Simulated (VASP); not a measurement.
# A few sheets of TaSeS: what the settings do to the level below the vacuum, part 2 of 5

How far does the level below the vacuum of a few sheets of TaSeS depend on the numerical settings, and how far on the functional?

VASP 6.6.1, plane waves and PAW; the level of theory is named at each step.

So far, highest filled level below the vacuum (eV): step 2 (the base run) 5.19.

### 3. Another mesh, mesh points along a 3, k-mesh 3×3×1

Level of this step: PBEsol; plane waves and PAW (S, Ta, Se) (VASP).

The mesh decides how well the Fermi level or the band edge is found.

File INCAR:

```
SYSTEM = TaSeS
PREC = Normal
ENCUT = 350
EDIFF = 1E-06
NELM = 120
ISMEAR = 0
SIGMA = 0.05
LREAL = .FALSE.
ALGO = Normal
GGA = PS
NBANDS = 23
LORBIT = 11
LWAVE = .FALSE.
LCHARG = .FALSE.
NCORE = 4
IDIPOL = 3
LDIPOL = .TRUE.
DIPOL = 0.5 0.5 0.501
LVHAR = .TRUE.
LVACPOTAV = .TRUE.
```

File POSCAR:

```
TaSeS
1.0
    3.4333277680      0.0000000000      0.0000000000
   -1.7166638840      2.9733490670      0.0000000000
    0.0000000000      0.0000000000     24.6100817206
S Ta Se
2 2 2
Direct
    0.3333333330      0.6666666670      0.6952468470
    0.3333333330      0.6666666670      0.4351928550
    0.0000000000      0.0000000000      0.6341606840
    0.0000000000      0.0000000000      0.3741066920
    0.6666666670      0.3333333330      0.5648071450
    0.6666666670      0.3333333330      0.3047531530
```

File KPOINTS:

```
Automatic mesh
0
Gamma
3 3 1
0 0 0
```

Potentials, in the order of the species: S, Ta and Se (PBE family, release 64).

Run with:

```
$ mpirun -np 4 vasp_std
```

Log:

```text
[banner, memory and clock lines left out]
running    4 mpi-ranks, on    1 nodes
 distrk:  each k-point on    4 cores,    1 groups
 distr:  one band on    4 cores,    1 groups

 POSCAR found type information on POSCAR S TaSe
 POSCAR found :  3 types and       6 ions
 [... a notice as in an earlier step ...]

 LDA part: xc-table for (Slater+PW92), standard interpolation
 POSCAR, INCAR and KPOINTS ok, starting setup
 FFT: planning ... GRIDC
 FFT: planning ... GRID_SOFT
 FFT: planning ... GRID
 WAVECAR not read
 entering main loop
       N       E                     dE             d eps       ncg     rms          rms(c)
DAV:   1     0.181568096186E+03    0.18157E+03   -0.10569E+04   138   0.860E+02
DAV:   2    -0.267683159931E+02   -0.20834E+03   -0.20075E+03   220   0.187E+02
DAV:   3    -0.493411297705E+02   -0.22573E+02   -0.22246E+02   180   0.696E+01
DAV:   4    -0.499517142601E+02   -0.61058E+00   -0.60917E+00   181   0.133E+01
DAV:   5    -0.499753512906E+02   -0.23637E-01   -0.23632E-01   212   0.243E+00    0.237E+01
DAV:   6    -0.475540395738E+02    0.24213E+01   -0.10508E+01   159   0.128E+01    0.124E+01
DAV:   7    -0.472658875144E+02    0.28815E+00   -0.35391E+00   204   0.924E+00    0.429E+00
DAV:   8    -0.494156607545E+02   -0.21498E+01   -0.20059E+01   221   0.125E+01    0.478E+00
DAV:   9    -0.471361198563E+02    0.22795E+01   -0.16723E+00   212   0.761E+00    0.133E+00
DAV:  10    -0.470702539445E+02    0.65866E-01   -0.26316E-01   174   0.261E+00    0.670E-01
DAV:  11    -0.470703132506E+02   -0.59306E-04   -0.64870E-02   180   0.106E+00    0.465E-01
DAV:  12    -0.470712938095E+02   -0.98056E-03   -0.70742E-02   212   0.618E-01    0.422E-01
DAV:  13    -0.470718930222E+02   -0.59921E-03   -0.14582E-01   229   0.833E-01    0.299E-01
DAV:  14    -0.470678210087E+02    0.40720E-02   -0.10070E-02   220   0.363E-01    0.133E-01
DAV:  15    -0.470712563539E+02   -0.34353E-02   -0.59034E-02   244   0.482E-01    0.393E-01
DAV:  16    -0.470675523778E+02    0.37040E-02   -0.17469E-02   205   0.322E-01    0.115E-01
DAV:  17    -0.470674834191E+02    0.68959E-04   -0.65054E-04   180   0.103E-01    0.772E-02
DAV:  18    -0.470674718532E+02    0.11566E-04   -0.12212E-04   197   0.372E-02    0.494E-02
DAV:  19    -0.470674770840E+02   -0.52309E-05   -0.11274E-04   196   0.291E-02    0.258E-02
DAV:  20    -0.470675143602E+02   -0.37276E-04   -0.92833E-05   181   0.239E-02    0.735E-03
DAV:  21    -0.470675729578E+02   -0.58598E-04   -0.15691E-04   188   0.284E-02    0.248E-02
DAV:  22    -0.470675780853E+02   -0.51275E-05   -0.91840E-05   180   0.237E-02    0.685E-03
DAV:  23    -0.470675930681E+02   -0.14983E-04   -0.10184E-05   172   0.896E-03    0.343E-03
DAV:  24    -0.470676014070E+02   -0.83389E-05   -0.12169E-06   133   0.370E-03    0.286E-03
DAV:  25    -0.470676246080E+02   -0.23201E-04   -0.33322E-06   140   0.488E-03    0.544E-03
DAV:  26    -0.470676392810E+02   -0.14673E-04   -0.31786E-06   133   0.428E-03    0.247E-03
DAV:  27    -0.470676461442E+02   -0.68632E-05   -0.62571E-07   140   0.237E-03    0.977E-04
DAV:  28    -0.470676502929E+02   -0.41487E-05   -0.17139E-07   132   0.164E-03    0.677E-04
DAV:  29    -0.470676511457E+02   -0.85280E-06   -0.86178E-08   132   0.882E-04
 [... a notice as in an earlier step ...]

   1 F= -.47067651E+02 E0= -.47063693E+02  d E =-.791718E-02
```

Wall time 5.4 s (4 MPI ranks of Intel Xeon Platinum 8259CL at 2.50GHz (Skylake/Cascade Lake), shared host); peak memory 0.47 GiB.

From OUTCAR (step 3):

```text
The static configuration has the point symmetry C_3v.

 Found      3 irreducible k-points:

   k-points           NKPTS =      3   k-points in BZ     NKDIM =      3   number of bands    NBANDS=     23

   NELECT =      34.0000    total number of electrons

 dipolmoment           0.000000      0.000000      0.033150 electrons x Angstroem

 E-fermi :  -0.3840

 k-point     1 :       0.0000    0.0000    0.0000
  band No.  band energies     occupation
    ...
     10      -3.4670      2.00000
     11      -3.0361      2.00000
     12      -2.1153      2.00000
     13      -0.3793      0.89352
     14      -0.3793      0.89339
     15      -0.3269      0.10656
     16      -0.3269      0.10652
     17       0.1492      0.00000
     18       0.1492      0.00000
     19       0.1560      0.00000
    ...

 k-point     2 :       0.3333    0.0000    0.0000
  band No.  band energies     occupation
    ...
     14      -2.3304      2.00000
     15      -1.7678      2.00000
     16      -1.6911      2.00000
     17      -0.8936      2.00000
     18      -0.7439      2.00000
     19       1.7607      0.00000
     20       1.8906      0.00000
     21       1.9420      0.00000
     22       2.0871      0.00000
     23       3.8150      0.00000

  Total       -5.5260900     -5.5260900     -1.9153747     -0.0000000     -0.0000000      0.0000000
  in kB      -35.2414943    -35.2414943    -12.2149056     -0.0000000     -0.0000000      0.0000000
  external PRESSURE =     -27.5659647 kB  Pullay stress =       0.0000000 kB

 POSITION                                       TOTAL-FORCE (eV/Angst)
 -----------------------------------------------------------------------------------
     -0.00000      1.98223     17.11008        -0.000000      0.000000     -0.300347
     -0.00000      1.98223     10.71013        -0.000000     -0.000000     -0.309555
      0.00000      0.00000     15.60675         0.000000     -0.000000      0.075396
      0.00000      0.00000      9.20680         0.000000     -0.000000      0.020137
      1.71666      0.99112     13.89995         0.000000      0.000000      0.219564
      1.71666      0.99112      7.50000         0.000000     -0.000000      0.294805
 -----------------------------------------------------------------------------------
    total drift:                               -0.000007     -0.000028     -0.000161

  FREE ENERGIE OF THE ION-ELECTRON SYSTEM (eV)
  ---------------------------------------------------
  free  energy   TOTEN  =       -47.0676511457 eV

  energy  without entropy=      -47.0597339689  energy(sigma->0) =      -47.06369256

 vacuum level on the upper side and lower side of the slab         5.226         4.639

 total charge
# of ion       s       p       d       tot
------------------------------------------
    1        1.348   2.331   0.000   3.679
    2        1.346   2.337   0.000   3.682
    3        0.551   0.745   3.245   4.541
    4        0.549   0.745   3.242   4.536
    5        1.478   2.315   0.053   3.847
    6        1.474   2.332   0.052   3.858
--------------------------------------------------
tot          6.746  10.805   6.593  24.143

[... 6 parts as in an earlier step ...]

[... 3 further parts left out ...]
```

Numbers from this step:

```
free energy (TOTEN)                        : -47.07 eV
energy at zero smearing                    : -47.06 eV
Fermi energy                               : -0.384 eV
dipole moment                              : 0, 0, 0.03315 e·Å
vacuum levels                              : 5.226, 4.639 eV
work functions of the upper and lower face : 5.61, 5.023 eV
highest filled level below the vacuum      : 5.61 eV
```

Force by atom:

| atom | x (eV/Å) | y (eV/Å) | z (eV/Å) | size |
| --- | --- | --- | --- | --- |
| S1 | 0.000 | 0.000 | -0.300 | 0.300 |
| S2 | 0.000 | 0.000 | -0.310 | 0.310 |
| Ta3 | 0.000 | 0.000 | 0.075 | 0.075 |
| Ta4 | 0.000 | 0.000 | 0.020 | 0.020 |
| Se5 | 0.000 | 0.000 | 0.220 | 0.220 |
| Se6 | 0.000 | 0.000 | 0.295 | 0.295 |

Against the base run its depth below the vacuum changes by +0.42 eV and the energy by +14.4 meV an atom.

### 4. Another mesh, mesh points along a 6, k-mesh 6×6×1

Changes to INCAR since step 3:

```diff
@@ -14,3 +14,3 @@
 LCHARG = .FALSE.
-NCORE = 4
+KPAR = 4
 IDIPOL = 3
```

POSCAR is that of step 3.

File KPOINTS:

```
Automatic mesh
0
Gamma
6 6 1
0 0 0
```

Run with:

```
$ mpirun -np 4 vasp_std
```

Log:

```text
[banner, memory and clock lines left out]
running    4 mpi-ranks, on    1 nodes
[...]
[... a notice as in an earlier step ...]

 LDA part: xc-table for (Slater+PW92), standard interpolation
 POSCAR, INCAR and KPOINTS ok, starting setup
[...]
entering main loop
       N       E                     dE             d eps       ncg     rms          rms(c)
DAV:   1     0.177345379807E+03    0.17735E+03   -0.10424E+04   322   0.851E+02
DAV:   2    -0.289217453454E+02   -0.20627E+03   -0.20098E+03   516   0.190E+02
DAV:   3    -0.494354347090E+02   -0.20514E+02   -0.19969E+02   420   0.675E+01
DAV:   4    -0.499418214388E+02   -0.50639E+00   -0.50488E+00   436   0.124E+01
[...]
DAV:  25    -0.470824506751E+02   -0.12492E-04   -0.64403E-07   317   0.258E-03    0.119E-03
DAV:  26    -0.470824566480E+02   -0.59729E-05   -0.34108E-07   303   0.177E-03    0.874E-04
DAV:  27    -0.470824574448E+02   -0.79672E-06   -0.28851E-08   287   0.765E-04
 [... a notice as in an earlier step ...]

   1 F= -.47082457E+02 E0= -.47077574E+02  d E =-.976783E-02
```

Run time: 10 s. Hardware: 4 MPI ranks; peak memory 0.74 GiB.

From OUTCAR (step 4):

```text
  Total       -3.4643559     -3.4643559     -3.8459051      0.0000000     -0.0000000      0.0000000
  in kB      -22.0932123    -22.0932123    -24.5264635      0.0000000     -0.0000000      0.0000000
  external PRESSURE =     -22.9042960 kB  Pullay stress =       0.0000000 kB

 POSITION                                       TOTAL-FORCE (eV/Angst)
 -----------------------------------------------------------------------------------
     -0.00000      1.98223     17.11008         0.000000     -0.000000     -0.506942
     -0.00000      1.98223     10.71013        -0.000000      0.000000     -0.413733
      0.00000      0.00000     15.60675        -0.000000      0.000000     -0.089214
      0.00000      0.00000      9.20680        -0.000000      0.000000     -0.094968
      1.71666      0.99112     13.89995         0.000000     -0.000000      0.519846
      1.71666      0.99112      7.50000         0.000000      0.000000      0.585011
 -----------------------------------------------------------------------------------
    total drift:                               -0.000007     -0.000029     -0.000078

  FREE ENERGIE OF THE ION-ELECTRON SYSTEM (eV)
  ---------------------------------------------------
  free  energy   TOTEN  =       -47.0824574448 eV

  energy  without entropy=      -47.0726896181  energy(sigma->0) =      -47.07757353

[... 1 part as in an earlier step ...]

[... 2 further parts left out ...]
[key lines of the parts left out:]
E-fermi :   0.0492
```

Against the base run its depth below the vacuum changes by -0.12 eV and the energy by +12.1 meV an atom.

### 5. Another mesh, mesh points along a 12, k-mesh 12×12×1

INCAR is that of step 4.

POSCAR is that of step 4.

File KPOINTS:

```
Automatic mesh
0
Gamma
12 12 1
0 0 0
```

Run with:

```
$ mpirun -np 4 vasp_std
```

Log:

```text
[... set-up lines as in an earlier step ...]
 entering main loop
       N       E                     dE             d eps       ncg     rms          rms(c)
DAV:   1     0.183059843254E+03    0.18306E+03   -0.10415E+04   874   0.852E+02
DAV:   2    -0.275538468382E+02   -0.21061E+03   -0.20374E+03  1268   0.188E+02
DAV:   3    -0.494095217052E+02   -0.21856E+02   -0.21497E+02  1126   0.695E+01
DAV:   4    -0.500380942093E+02   -0.62857E+00   -0.62384E+00  1183   0.135E+01
[...]
DAV:  25    -0.471676087780E+02   -0.28819E-05   -0.12116E-07   836   0.104E-03    0.301E-04
DAV:  26    -0.471676100614E+02   -0.12834E-05   -0.70887E-08   829   0.736E-04    0.188E-04
DAV:  27    -0.471676105270E+02   -0.46558E-06   -0.33414E-08   822   0.504E-04
 [... a notice as in an earlier step ...]

   1 F= -.47167611E+02 E0= -.47166046E+02  d E =-.312972E-02
```

It took 17 s on 4 MPI ranks; peak memory 0.84 GiB; 64 s of CPU time.

Parts of OUTCAR (step 5):

```text
  Total       -3.8943440     -3.8943440     -3.5903160      0.0000000      0.0000000      0.0000000
  in kB      -24.8353725    -24.8353725    -22.8964966      0.0000000      0.0000000      0.0000000
  external PRESSURE =     -24.1890805 kB  Pullay stress =       0.0000000 kB

 POSITION                                       TOTAL-FORCE (eV/Angst)
 -----------------------------------------------------------------------------------
     -0.00000      1.98223     17.11008         0.000000      0.000000     -0.505761
     -0.00000      1.98223     10.71013         0.000000     -0.000000     -0.459105
      0.00000      0.00000     15.60675        -0.000000      0.000000     -0.037744
      0.00000      0.00000      9.20680         0.000000      0.000000      0.001470
      1.71666      0.99112     13.89995        -0.000000      0.000000      0.489767
      1.71666      0.99112      7.50000        -0.000000      0.000000      0.511373
 -----------------------------------------------------------------------------------
    total drift:                               -0.000007     -0.000029     -0.000086

  FREE ENERGIE OF THE ION-ELECTRON SYSTEM (eV)
  ---------------------------------------------------
  free  energy   TOTEN  =       -47.1676105270 eV

  energy  without entropy=      -47.1644808077  energy(sigma->0) =      -47.16604567

[... 1 part as in an earlier step ...]

[... 2 further parts left out ...]
[key lines of the parts left out:]
E-fermi :   0.0039
```

Against the base run its depth below the vacuum changes by -0.08 eV and the energy by -2.7 meV an atom.

### 6. The series together

Times are for 4 MPI ranks of Intel Xeon Platinum 8259CL at 2.50GHz (Skylake/Cascade Lake), shared host. Results by setting:

| no. | mesh points along a | highest filled level below the vacuum (eV) | energy at zero smearing (eV) | time | memory (GiB) |
| --- | --- | --- | --- | --- | --- |
| 1 | 3 | 5.61 | -47.06 | 5.4 s | 0.47 |
| 2 | 6 | 5.066 | -47.08 | 10 s | 0.74 |
| 3 | 12 | 5.109 | -47.17 | 17 s | 0.84 |

(Part 2 of 5 ends here.)

[Lines on the potential files, build, host, timing and source positions are cut from VASP's logs without a mark.]

[Logs are printed without paths, hosts, clocks, repeated set-up lines and the standing remarks that a program may print on its own settings, such as how far it seeks lower states.]

[Hosts, paths, dates, database ids (printed as entryN), source tags and the programs' standing remarks are cut or masked in the printed files.]

[In band tables of VASP the shares of atoms and orbitals are scaled to a sum of 1 inside the atoms' spheres.]

[Runs that stopped without an error message from VASP are left out.]
